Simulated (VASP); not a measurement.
# ErGe (Cmcm) in VASP: settings compared, part 2 of 2

VASP 6.6.1. Earlier steps stand in the parts before.

**3. Single point, TPSS, collinear spin, ferromagnetic start**

The input, run.py:

```python
from ase.calculators.vasp import Vasp
from ase.dft.bandgap import bandgap
from ase.spacegroup import crystal

atoms = crystal(
    ['Er', 'Ge'],
    basis=[[0.5, 0.13819652, 0.75], [0.5, 0.41372488, 0.75]],
    spacegroup=63,
    setting=1,
    cellpar=[4.21020093, 10.58788314, 3.91663532, 90.0, 90.0, 90.0],
    primitive_cell=True,
)
atoms.set_initial_magnetic_moments([3.0, 0.0, 3.0, 0.0])
calc = Vasp(
    directory='calc',
    xc='tpss',
    pp='PBE',
    setups='recommended',
    prec='Accurate',
    encut=520,
    ediff=1e-06,
    ismear=0,
    sigma=0.05,
    lreal=False,
    lasph=True,
    nelm=150,
    algo='Normal',
    isif=2,
    lwave=False,
    lcharg=False,
    ispin=2,
    lorbit=11,
    lmaxmix=6,
    lmixtau=True,
    kpts=[7, 7, 7],
    gamma=True,
)
atoms.calc = calc

print('energy (eV):', atoms.get_potential_energy())
print('free energy (eV):', atoms.get_potential_energy(force_consistent=True))
print('forces (eV/A):')
print(atoms.get_forces())
print('stress (eV/A^3, Voigt):', atoms.get_stress())
print('Fermi level (eV):', calc.get_fermi_level())
print('moment (muB):', atoms.get_magnetic_moment())
print('site moments (muB):', atoms.get_magnetic_moments())
gap, top, bottom = bandgap(calc)
print('band gap (eV):', gap, 'from (spin, k, band)', top, 'to', bottom)
```

Potentials or basis: VASP PAW PBE potentials, release 64 (Er_3, Ge_d), 4f in core.

Started as:

```
> python run.py
```

What it wrote:

```text
energy (eV): -44.11841118
free energy (eV): -44.11995916
forces (eV/A):
[[ 0.          0.02453221  0.        ]
 [ 0.         -0.0010589   0.        ]
 [ 0.         -0.02453221  0.        ]
 [ 0.          0.0010589   0.        ]]
stress (eV/A^3, Voigt): [ 0.00996118  0.01164208  0.00813544 -0.         -0.         -0.        ]
Fermi level (eV): 5.10095406
moment (muB): 8.9e-06
site moments (muB): [-0.  0. -0.  0.]
band gap (eV): 0.0 from (spin, k, band) (None, None, None) to (None, None, None)
```

OUTCAR:

```text
ENCUT = 520.000000
   EDIFF = 1.00e-06
   METAGGA = TPSS
   PREC = Accurate
   ISIF = 2
   ISMEAR = 0
   ISPIN = 2
   LORBIT = 11
   NELM = 150
   LASPH = .TRUE.
   LREAL = .FALSE.

 ion  position               nearest neighbor table
   1  0.638  0.362  0.250-   3 2.92   4 2.93   4 2.93   4 2.93   4 2.93   3 3.17   3 3.17   2 3.52
                             2 3.52   2 3.72   2 3.72   2 3.72   2 3.72
   2  0.362  0.638  0.750-   4 2.92   3 2.93   3 2.93   3 2.93   3 2.93   4 3.17   4 3.17   1 3.52
                             1 3.52   1 3.72   1 3.72   1 3.72   1 3.72
   3  0.914  0.086  0.250-   4 2.68   4 2.68   1 2.92   2 2.93   2 2.93   2 2.93   2 2.93   1 3.17
                             1 3.17
   4  0.086  0.914  0.750-   3 2.68   3 2.68   2 2.92   1 2.93   1 2.93   1 2.93   1 2.93   2 3.17
                             2 3.17

  LATTYP: Found a base centered orthorhombic cell.
 ALAT       =     4.2102009300
 B/A-ratio  =     2.5148165886
 C/A-ratio  =     0.9302727792

  Lattice vectors:

 A1 = (   2.1051004650,  -5.2939415700,   0.0000000000)
 A2 = (   2.1051004650,   5.2939415700,   0.0000000000)
 A3 = (   0.0000000000,   0.0000000000,   3.9166353200)

Analysis of symmetry for initial positions (statically):
[... 1801 lines left out ...]
  -------------------------------------------------------------------------------------
  Total       -0.8695724     -1.0163085     -0.7101924      0.0000000      0.0000000      0.0000000
  in kB      -15.9595713    -18.6526714    -13.0344142      0.0000000      0.0000000      0.0000000
  external PRESSURE =     -15.8822190 kB  Pullay stress =       0.0000000 kB

 VOLUME and BASIS-vectors are now :
 -----------------------------------------------------------------------------
  energy-cutoff  :      520.00
  volume of cell :       87.30
      direct lattice vectors                 reciprocal lattice vectors
     2.105100465 -5.293941570  0.000000000     0.237518355 -0.094447586  0.000000000
     2.105100465  5.293941570  0.000000000     0.237518355  0.094447586  0.000000000
     0.000000000  0.000000000  3.916635320     0.000000000  0.000000000  0.255321192

 POSITION                                       TOTAL-FORCE (eV/Angst)
 -----------------------------------------------------------------------------------
      2.10510     -1.46321      0.97916         0.000000      0.024532      0.000000
      2.10510      1.46321      2.93748         0.000000     -0.024532      0.000000
      2.10510     -4.38047      0.97916         0.000000     -0.001059      0.000000
      2.10510      4.38047      2.93748         0.000000      0.001059      0.000000
 -----------------------------------------------------------------------------------
    total drift:                                0.000000     -0.000000      0.000000

  FREE ENERGIE OF THE ION-ELECTRON SYSTEM (eV)
  ---------------------------------------------------
  free  energy   TOTEN  =       -44.1199591565 eV

  energy  without entropy=      -44.1168632080  energy(sigma->0) =      -44.11841118

 total charge

# of ion       s       p       d       tot
------------------------------------------
    1        0.353   6.720   1.228   8.302
    2        0.353   6.720   1.228   8.302
    3        1.145   1.348  10.026  12.519
    4        1.145   1.348  10.026  12.519
--------------------------------------------------
tot          2.995  16.138  22.508  41.641

 magnetization (x)

# of ion       s       p       d       tot
------------------------------------------
    1       -0.000  -0.000  -0.000  -0.000
    2       -0.000  -0.000  -0.000  -0.000
    3        0.000   0.000   0.000   0.000
    4        0.000   0.000   0.000   0.000
--------------------------------------------------
tot          0.000   0.000  -0.000  -0.000
```

INCAR:

```text
ENCUT = 520.000000
SIGMA = 0.050000
EDIFF = 1.00e-06
ALGO = Normal
METAGGA = TPSS
PREC = Accurate
ISIF = 2
ISMEAR = 0
ISPIN = 2
LMAXMIX = 6
LORBIT = 11
NELM = 150
LASPH = .TRUE.
LCHARG = .FALSE.
LWAVE = .FALSE.
LMIXTAU = .TRUE.
LREAL = .FALSE.
MAGMOM = 2*3.0000 2*0.0000
```

Wall time 13 min (1 thread of Intel Xeon 6975P-C (Granite Rapids), shared host); peak memory 0.46 GiB.

What came out:

* Free energy: -44.1200 eV
* Pressure: -1.6 GPa
* Largest force: 0.025 eV/Å
* Band gap on the k mesh: none (metal or under the smearing width)
* Net moment: 0.00 μB per cell
* Valence electrons inside the program's atomic spheres: Er 8.30; Ge 12.52

Forces in eV/Å, atoms in the order of the input:
```
Er   0.000  0.025  0.000
Ge   0.000 -0.001  0.000
Er   0.000 -0.025  0.000
Ge   0.000  0.001  0.000
```

Stress tensor (GPa, compression positive):
```
-1.60  0.00  0.00
 0.00 -1.87  0.00
 0.00  0.00 -1.30
```

Caveat: the magnetic or orbital state may not be the lowest; the PAW data sets were made with another functional, which shifts forces and pressure a little; spin-orbit coupling is left out, which moves the levels of the heavy elements; the 4f electrons are frozen in the core as for a trivalent ion, so they carry no moment and show no levels. The state reached can hang on the start; a lower one may exist.
